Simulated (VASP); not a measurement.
# BiSbPd2 (P-6m2) in VASP: a series of runs

The runs below take BiSbPd2 through single point, relaxation of cell and atoms, with PBEsol.

All numbers are computed with VASP 6.6.1; they aren't measurements. Logs are shortened: lines on timing, memory, paths and dates and some standing lists are left out, and cuts for length are marked.

### 1 The cell of the first run

The structure is hexagonal, space group P-6m2 (No. 187). Conventional cell: a = 3.992 Å, b = 3.992 Å, c = 5.396 Å, α = 90.00°, β = 90.00°, γ = 120.00°. Sb (site symmetry -6m2) has 6 Pd at 2.66 Å and 6 Bi at 3.55 Å within 3.6 Å. Within 3.6 Å of Bi (site symmetry -6m2) lie 6 Pd at 2.69 Å and 6 Sb at 3.55 Å. Within 3.5 Å of Pd (site symmetry 3m) lie 2 Pd at 2.64 to 2.76 Å and 3 Sb at 2.66 Å and 3 Bi at 2.69 Å.

### 2 Single point, PBEsol

Input file INCAR:

```
SYSTEM = BiSbPd2
PREC     = Accurate       ! precision mode
ENCUT    = 520            ! plane-wave cutoff, eV
EDIFF    = 1E-6           ! SCF threshold, eV
ISMEAR   = -1             ! smearing method
SIGMA    = 0.15           ! smearing width, eV
LREAL    = .FALSE.        ! projectors in reciprocal space
LASPH    = .TRUE.         ! aspherical terms in the spheres
NELM     = 100            ! most SCF steps
ALGO     = Normal         ! electronic algorithm
ISIF     = 2              ! what is computed and relaxed
LWAVE    = .FALSE.        ! write WAVECAR
LCHARG   = .TRUE.         ! write CHGCAR
GGA      = PS             ! functional
LELF     = .TRUE.         ! ELF
LVHAR    = .TRUE.       
NBANDS   = 28             ! bands
```

Input file KPOINTS:

```
Automatic mesh
0
G
  7 7 4
  0 0 0
```

Input file POSCAR:

```
BiSbPd2
1.0
    3.9922917846      0.0000000000      0.0000000000
   -1.9961458923      3.4574261048      0.0000000000
    0.0000000000      0.0000000000      5.3957806737
Sb Bi Pd
1 1 2
Direct
    0.6666666667      0.3333333333      0.0000000000
    0.0000000000      0.0000000000      0.5000000000
    0.3333333333      0.6666666667      0.7555504370
    0.3333333333      0.6666666667      0.2444495630
```

Potentials or basis: VASP PAW PBE potentials, release 64 (Sb, Bi_d, Pd).

On the command line:

```sh
> cat potpaw_PBE.64/Sb/POTCAR potpaw_PBE.64/Bi_d/POTCAR potpaw_PBE.64/Pd/POTCAR > POTCAR
> mpirun -np 1 vasp_std > vasp.out
```

OUTCAR:

```text
SYSTEM = BiSbPd2
   PREC = Accurate
   ENCUT = 520
   EDIFF = 1E-6
   ISMEAR = -1
   LREAL = .FALSE.
   LASPH = .TRUE.
   NELM = 100
   ISIF = 2
   GGA = PS

 ion  position               nearest neighbor table
   1  0.667  0.333  0.000-   3 2.66   4 2.66   3 2.66   4 2.66   3 2.66   4 2.66   2 3.55   2 3.55
                             2 3.55   2 3.55   2 3.55   2 3.55
   2  0.000  0.000  0.500-   3 2.69   4 2.69   3 2.69   4 2.69   3 2.69   4 2.69   1 3.55   1 3.55
                             1 3.55   1 3.55   1 3.55   1 3.55
   3  0.333  0.667  0.756-   4 2.64   1 2.66   1 2.66   1 2.66   2 2.69   2 2.69   2 2.69   4 2.76

   4  0.333  0.667  0.244-   3 2.64   1 2.66   1 2.66   1 2.66   2 2.69   2 2.69   2 2.69   3 2.76

  LATTYP: Found a hexagonal cell.
 ALAT       =     3.9922917846
 C/A-ratio  =     1.3515496774

  Lattice vectors:

 A1 = (   3.9922917846,   0.0000000000,   0.0000000000)
 A2 = (  -1.9961458923,   3.4574261048,   0.0000000000)
 A3 = (   0.0000000000,   0.0000000000,   5.3957806737)

Analysis of symmetry for initial positions (statically):
=====================================================================
 Subroutine PRICEL returns:
 Original cell was already a primitive cell.

 Routine SETGRP: Setting up the symmetry group for a
 hexagonal supercell.

 Subroutine GETGRP returns: Found 12 space group operations
 (whereof 12 operations were pure point group operations)
 out of a pool of 24 trial point group operations.

The static configuration has the point symmetry D_3h.

Analysis of symmetry for dynamics (positions and initial velocities):
=====================================================================
 Subroutine PRICEL returns:
 Original cell was already a primitive cell.

 Routine SETGRP: Setting up the symmetry group for a
 hexagonal supercell.

 Subroutine GETGRP returns: Found 12 space group operations
 (whereof 12 operations were pure point group operations)
 out of a pool of 24 trial point group operations.

The dynamic configuration has the point symmetry D_3h.

 Subroutine INISYM returns: Found 12 space group operations
 (whereof 12 operations are pure point group operations),
 and found     1 'primitive' translations

----------------------------------------------------------------------------------------

                                     Primitive cell

  volume of cell :      74.4783

  direct lattice vectors                    reciprocal lattice vectors
     3.992291785  0.000000000  0.000000000     0.250482694  0.144616251  0.000000000
    -1.996145892  3.457426105  0.000000000     0.000000000  0.289232501  0.000000000
     0.000000000  0.000000000  5.395780674     0.000000000  0.000000000  0.185329994

  length of vectors
     3.992291785  3.992291785  5.395780674     0.289232501  0.289232501  0.185329994

  position of ions in fractional coordinates (direct lattice)
     0.666666667  0.333333333  0.000000000
     0.000000000  0.000000000  0.500000000
     0.333333333  0.666666667  0.755550437
     0.333333333  0.666666667  0.244449563

  ion indices of the primitive-cell ions
   primitive index   ion index
                 1           1
                 2           2
                 3           3
                 4           4

----------------------------------------------------------------------------------------

 KPOINTS: Automatic mesh

Automatic generation of k-mesh.
 Grid dimensions read from file:
 generate k-points for:    7    7    4

 Generating k-lattice:

  Cartesian coordinates                     Fractional coordinates (reciprocal lattice)
     0.035783242  0.020659464  0.000000000     0.142857143  0.000000000  0.000000000
     0.000000000  0.041318929  0.000000000     0.000000000  0.142857143  0.000000000
     0.000000000  0.000000000  0.046332499     0.000000000  0.000000000  0.250000000

  Length of vectors
     0.041318929  0.041318929  0.046332499

  Shift w.r.t. Gamma in fractional coordinates (k-lattice)
     0.000000000  0.000000000  0.000000000

 Subroutine IBZKPT returns following result:
 ===========================================

 Found     24 irreducible k-points:

 Following reciprocal coordinates:
            Coordinates               Weight
  0.000000  0.000000  0.000000      1.000000
  0.142857  0.000000  0.000000      6.000000
  0.285714 -0.000000  0.000000      6.000000
  0.428571  0.000000  0.000000      6.000000
  0.142857  0.142857  0.000000      6.000000
  0.285714  0.142857  0.000000     12.000000
[... 16 lines left out ...]
  0.428571  0.142857  0.500000      6.000000
  0.285714  0.285714  0.500000      6.000000
   k-points           NKPTS =     24   k-points in BZ     NKDIM =     24   number of bands    NBANDS=     28
   number of dos      NEDOS =    301   number of ions     NIONS =      4
   total plane-waves  NPLWV =  36000
   dimension x,y,z NGX =    30 NGY =   30 NGZ =   40
   dimension x,y,z NGXF=    60 NGYF=   60 NGZF=   80
   ions per type =               1   1   2
   NGX,Y,Z   is equivalent  to a cutoff of  12.49, 12.49, 12.32 a.u.
   NGXF,Y,Z  is equivalent  to a cutoff of  24.99, 24.99, 24.65 a.u.
 SYSTEM =  BiSbPd2
   PREC   = accura    normal or accurate (medium, high low for compatibility)
   ISTART =      0    job   : 0-new  1-cont  2-samecut
   ICHARG =      2    charge: 1-file 2-atom 10-const
   ISPIN  =      1    spin polarized calculation?
   LNONCOLLINEAR =      F non collinear calculations
   LSORBIT =      F    spin-orbit coupling
   LASPH  =      T    aspherical Exc in radial PAW
   ENCUT  =  520.0 eV  38.22 Ry    6.18 a.u.   7.42  7.42 10.03*2*pi/ulx,y,z
   NELM   =    100;   NELMIN=  2; NELMDL= -5     # of ELM steps
   EDIFF  = 0.1E-05   stopping-criterion for ELM
   LREAL  =      F    real-space projection
   EDIFFG = 0.1E-04   stopping-criterion for IOM
   NSW    =      0    number of steps for IOM
   IBRION =     -1    ionic relax: 0-MD 1-quasi-New 2-CG
   NFREE  =      0    steps in history (QN), initial steepest desc. (CG)
   ISIF   =      2    stress and relaxation
   ISYM   =      2    0-nonsym 1-usesym 2-fastsym
   POTIM  = 0.5000    time-step for ionic-motion
   TEBEG  =    0.0;   TEEND  =   0.0 temperature during run
   PSTRESS=    0.0 pullay stress
   NELECT =      40.0000    total number of electrons
   NUPDOWN=      -1.0000    fix difference up-down
   EMIN   =  10.00;   EMAX   =-10.00  energy-range for DOS
   EFERMI =   0.00;   METHOD = LEGACY
   ISMEAR =    -1;   SIGMA  =   0.15  broadening in eV -4-tet -1-fermi 0-gaus
   EFERMI_NEDOS =   21; number of points for ismear=-14 and -15
   IALGO  =     38    algorithm
   IMIX   =      4    mixing-type and parameters
     AMIX     =   0.40;   BMIX     =  1.00
     AMIX_MAG =   1.60;   BMIX_MAG =  1.00
  volume/ion in A,a.u.               =      18.62       125.65
  Fermi-wavevector in a.u.,A,eV,Ry     =   1.330715  2.514686 24.093224  1.770802
  Thomas-Fermi vector in A             =   2.459781
   LORBIT       =      0    0 simple, 1 ext, 2 COOP (PROOUT), +10 PAW based schemes
   GGA     = PS    functional components
   LHFCALC =     F    Hartree Fock is set to
   AEXX    =    0.0000 exact exchange contribution
   IVDW    =     0    specifies the selected vdW correction
   LEPSILON=     F    determine dielectric tensor
   LRPA    =     F    only Hartree local field effects (RPA)
 non-spin polarized calculation
  energy-cutoff  :      520.00
  volume of cell :       74.48
 maximum number of plane-waves:      2043
 NGX is ok and might be reduce to    30
   NGX = 15   NGY = 15   NGZ = 21

 number of electron      40.0000002 magnetization

 Free energy of the ion-electron system (eV)
  ---------------------------------------------------
  ext. energy  EPLUGINS =         0.00000000
  ---------------------------------------------------
  free energy    TOTEN  =       -21.84603945 eV

  energy without entropy =      -21.72464899  energy(sigma->0) =      -21.78534422

 E-fermi :  11.2038     XC(G=0): -12.1671

 val. band max:       11.2031719937   @ k =   0.0000   0.0000   0.0000
 cond. band min:      11.2123717889   @ k =   0.1429   0.1429   0.2500
 fundamental gap:      0.0091997952
 Fermi energy:        11.2038146072

 k-point     1 :       0.0000    0.0000    0.0000
  band No.  band energies     occupation
      1     -11.8962      2.00000
      2     -11.8962      2.00000
      3     -11.8937      2.00000
      4     -11.8937      2.00000
      5     -11.8765      2.00000
      6      -2.4999      2.00000
[... 20 lines left out ...]
     27      17.4025      0.00000
     28      19.8661      0.00000

 k-point     2 :       0.1429    0.0000    0.0000
  band No.  band energies     occupation
      1     -11.8985      2.00000
      2     -11.8957      2.00000
      3     -11.8941      2.00000
      4     -11.8852      2.00000
      5     -11.8713      2.00000
      6      -2.2603      2.00000
[... 20 lines left out ...]
     27      18.4524      0.00000
     28      18.5499      0.00000

 k-point     3 :       0.2857   -0.0000    0.0000
  band No.  band energies     occupation
      1     -11.9036      2.00000
      2     -11.8969      2.00000
      3     -11.8948      2.00000
      4     -11.8661      2.00000
      5     -11.8575      2.00000
      6      -1.6062      2.00000
[... 20 lines left out ...]
     27      17.9079      0.00000
     28      19.2627      0.00000

 k-point     4 :       0.4286    0.0000    0.0000
  band No.  band energies     occupation
      1     -11.9074      2.00000
      2     -11.8998      2.00000
      3     -11.8941      2.00000
      4     -11.8507      2.00000
      5     -11.8459      2.00000
      6      -0.8555      2.00000
[... 578 lines left out ...]
     27      19.2842      0.00000
     28      19.7760      0.00000

 k-point    23 :       0.4286    0.1429    0.5000
  band No.  band energies     occupation
      1     -11.9078      2.00000
      2     -11.8963      2.00000
      3     -11.8912      2.00000
      4     -11.8524      2.00000
      5     -11.8438      2.00000
      6      -0.5556      2.00000
[... 20 lines left out ...]
     27      19.0718      0.00000
     28      20.8172      0.00000

 k-point    24 :       0.2857    0.2857    0.5000
  band No.  band energies     occupation
      1     -11.9049      2.00000
      2     -11.8994      2.00000
      3     -11.8760      2.00000
      4     -11.8633      2.00000
      5     -11.8454      2.00000
      6      -0.5163      2.00000
[... 20 lines left out ...]
     27      19.1701      0.00000
     28      20.0707      0.00000

------------------------ aborting loop because EDIFF is reached ----------------------------------------

  FORCE on cell =-STRESS in cart. coord.  units (eV):
  Direction    XX          YY          ZZ          XY          YZ          ZX
  --------------------------------------------------------------------------------------
  -------------------------------------------------------------------------------------
  Total        9.3578079      9.3578079      9.2991422      0.0000000     -0.0000000      0.0000000
  in kB      201.3053133    201.3053133    200.0432956      0.0000000     -0.0000000      0.0000000
  external PRESSURE =     200.8846407 kB  Pullay stress =       0.0000000 kB

 VOLUME and BASIS-vectors are now :
 -----------------------------------------------------------------------------
  energy-cutoff  :      520.00
  volume of cell :       74.48
      direct lattice vectors                 reciprocal lattice vectors
     3.992291785  0.000000000  0.000000000     0.250482694  0.144616251  0.000000000
    -1.996145892  3.457426105  0.000000000     0.000000000  0.289232501  0.000000000
     0.000000000  0.000000000  5.395780674     0.000000000  0.000000000  0.185329994

 POSITION                                       TOTAL-FORCE (eV/Angst)
 -----------------------------------------------------------------------------------
      1.99615      1.15248      0.00000        -0.000000      0.000000      0.000000
      0.00000      0.00000      2.69789         0.000000     -0.000000      0.000000
     -0.00000      2.30495      4.07678         0.000000      0.000000      0.025363
     -0.00000      2.30495      1.31900         0.000000      0.000000     -0.025363
 -----------------------------------------------------------------------------------
    total drift:                                0.000000     -0.000000     -0.000000

  FREE ENERGIE OF THE ION-ELECTRON SYSTEM (eV)
  ---------------------------------------------------
  free  energy   TOTEN  =       -21.8460394522 eV

  energy  without entropy=      -21.7246489904  energy(sigma->0) =      -21.78534422
```

Wall time 23 s (1 thread of Intel Xeon 6975P-C (Granite Rapids), shared host); peak memory 0.21 GiB.

What came out:

```yaml
Free_energy: -21.8460 eV
Pressure: 20.1 GPa
Largest_force: 0.025 eV/Å
Band_gap_on_the_k_mesh: zero (bands 20 and 21 overlap by 4.21 eV)
```

Forces in eV/Å, atoms in the order of the input:
```
Sb   0.000  0.000  0.000
Bi   0.000  0.000  0.000
Pd   0.000  0.000  0.025
Pd   0.000  0.000 -0.025
```

Levels at points of the mesh, in eV from the Fermi level:
| k point | band 17 | band 18 | band 19 | band 20 | band 21 | band 22 | band 23 | band 24 |
| --- | --- | --- | --- | --- | --- | --- | --- | --- |
| (0.00, 0.00, 0.00) | -2.64 | 0.00 | 0.74 | 0.74 | 2.86 | 3.22 | 3.59 | 3.59 |
| (0.00, 0.00, 0.50) | -3.64 | -0.75 | -0.36 | 2.46 | 2.46 | 2.86 | 2.86 | 5.09 |

Caveat: the cell stands under pressure; the PAW data sets were made with another functional, which shifts forces and pressure a little; spin-orbit coupling is left out, which moves the levels of the heavy elements.

### 3 Single point, PBEsol

This run uses another cell than the first one, of 19.67 Å³/atom.

Input file INCAR:

```
PREC = Accurate
ENCUT = 520
EDIFF = 1E-6
ISMEAR = -1
SIGMA = 0.15
LREAL = False
LASPH = True
NELM = 100
ALGO = Normal
ISIF = 2
LWAVE = False
LCHARG = True
GGA = PS
LELF = True
LVHAR = True
NBANDS = 28
```

Input file KPOINTS:

```
regular mesh
0
Gamma
  7 7 4
```

Input file POSCAR:

```
BiSbPd2
1.0
    4.0706960370      0.0000000000      0.0000000000
   -2.0353480185      3.5253261791      0.0000000000
    0.0000000000      0.0000000000      5.4827004328
Sb Bi Pd
1 1 2
Direct
    0.6666666667      0.3333333333      0.0000000000
    0.0000000000      0.0000000000      0.5000000000
    0.3333333333      0.6666666667      0.7558553197
    0.3333333333      0.6666666667      0.2441446803
```

Potentials or basis: VASP PAW PBE potentials, release 64 (Sb, Bi_d, Pd).

On the command line:

```sh
> cat potpaw_PBE.64/Sb/POTCAR potpaw_PBE.64/Bi_d/POTCAR potpaw_PBE.64/Pd/POTCAR > POTCAR
> mpirun -np 1 vasp_std > vasp.out
```

OUTCAR:

```text
PREC = Accurate
   ENCUT = 520
   EDIFF = 1E-6
   ISMEAR = -1
   LREAL = False
   LASPH = True
   NELM = 100
   ISIF = 2
   GGA = PS

 ion  position               nearest neighbor table
   1  0.667  0.333  0.000-   3 2.70   4 2.70   3 2.70   4 2.70   3 2.70   4 2.70   2 3.61   2 3.61
                             2 3.61   2 3.61   2 3.61   2 3.61
   2  0.000  0.000  0.500-   3 2.74   4 2.74   3 2.74   4 2.74   3 2.74   4 2.74   1 3.61   1 3.61
                             1 3.61   1 3.61   1 3.61   1 3.61
   3  0.333  0.667  0.756-   4 2.68   1 2.70   1 2.70   1 2.70   2 2.74   2 2.74   2 2.74   4 2.81
[... 945 lines left out ...]
  --------------------------------------------------------------------------------------
  -------------------------------------------------------------------------------------
  Total        4.9359650      4.9359650      4.8838344      0.0000000      0.0000000     -0.0000000
  in kB      100.5125195    100.5125195     99.4509678      0.0000000      0.0000000     -0.0000000
  external PRESSURE =     100.1586689 kB  Pullay stress =       0.0000000 kB

 VOLUME and BASIS-vectors are now :
 -----------------------------------------------------------------------------
  energy-cutoff  :      520.00
  volume of cell :       78.68
      direct lattice vectors                 reciprocal lattice vectors
     4.070696037  0.000000000  0.000000000     0.245658234  0.141830848  0.000000000
    -2.035348019  3.525326179  0.000000000     0.000000000  0.283661695  0.000000000
     0.000000000  0.000000000  5.482700433     0.000000000  0.000000000  0.182391873

 POSITION                                       TOTAL-FORCE (eV/Angst)
 -----------------------------------------------------------------------------------
      2.03535      1.17511      0.00000        -0.000000      0.000000      0.000000
      0.00000      0.00000      2.74135        -0.000000      0.000000      0.000000
     -0.00000      2.35022      4.14413         0.000000      0.000000      0.020663
     -0.00000      2.35022      1.33857         0.000000     -0.000000     -0.020663
 -----------------------------------------------------------------------------------
    total drift:                               -0.000000      0.000000     -0.000000

  FREE ENERGIE OF THE ION-ELECTRON SYSTEM (eV)
  ---------------------------------------------------
  free  energy   TOTEN  =       -22.2362735374 eV

  energy  without entropy=      -22.1097740393  energy(sigma->0) =      -22.17302379
```

OSZICAR:

```text
N       E                     dE             d eps       ncg     rms          rms(c)
DAV:   1     0.362596200549E+03    0.36260E+03   -0.19448E+04  1344   0.156E+03
DAV:   2     0.421073957272E+01   -0.35839E+03   -0.34624E+03  1360   0.408E+02
DAV:   3    -0.219348999946E+02   -0.26146E+02   -0.25697E+02  1572   0.116E+02
DAV:   4    -0.226609393068E+02   -0.72604E+00   -0.72417E+00  1572   0.196E+01
DAV:   5    -0.226886032458E+02   -0.27664E-01   -0.27662E-01  1852   0.381E+00    0.109E+01
DAV:   6    -0.223595214923E+02    0.32908E+00   -0.12319E+00  1492   0.896E+00    0.543E+00
DAV:   7    -0.222696103890E+02    0.89911E-01   -0.26874E-01  1592   0.486E+00    0.308E+00
DAV:   8    -0.222370742134E+02    0.32536E-01   -0.10193E-01  1496   0.248E+00    0.256E-01
DAV:   9    -0.222364241597E+02    0.65005E-03   -0.38981E-03  1676   0.556E-01    0.159E-01
DAV:  10    -0.222362782939E+02    0.14587E-03   -0.85197E-04  1620   0.260E-01    0.286E-02
DAV:  11    -0.222362722235E+02    0.60703E-05   -0.34379E-05  1504   0.499E-02    0.126E-02
DAV:  12    -0.222362740244E+02   -0.18009E-05   -0.59613E-06  1484   0.189E-02    0.516E-03
DAV:  13    -0.222362735374E+02    0.48702E-06   -0.47822E-07   852   0.574E-03
   1 F= -.22236274E+02 E0= -.22173024E+02  d E =-.126499E+00
```

It took 21 s on 1 thread of Intel Xeon 6975P-C (Granite Rapids), shared host; peak memory 0.21 GiB.

Results:

| Item | Value |
| --- | --- |
| Free energy | -22.2363 eV |
| Pressure | 10.0 GPa |
| Largest force | 0.021 eV/Å |
| Band gap on the k mesh | zero (bands 20 and 21 overlap by 3.94 eV) |

Forces in eV/Å, atoms in the order of the input:
```
Sb   0.000  0.000  0.000
Bi   0.000  0.000  0.000
Pd   0.000  0.000  0.021
Pd   0.000  0.000 -0.021
```

Stress tensor (GPa, compression positive):
```
10.05  0.00  0.00
 0.00 10.05  0.00
 0.00  0.00  9.95
```

Levels at points of the mesh, in eV from the Fermi level:
```
           k point  band 16  band 17  band 18  band 19  band 20  band 21  band 22  band 23  band 24  band 25
(0.00, 0.00, 0.00)    -2.40    -2.40     0.03     0.73     0.73     2.90     3.10     3.39     3.39     5.23
(0.00, 0.00, 0.50)    -3.33    -3.33    -0.76    -0.40     2.34     2.34     2.72     2.72     5.14     5.62
```

Caveat: the cell stands under pressure; the PAW data sets were made with another functional, which shifts forces and pressure a little; spin-orbit coupling is left out, which moves the levels of the heavy elements.

[end of part 1 of 2]

The gap in the log of VASP goes by the Fermi energy; the results here count the filled bands.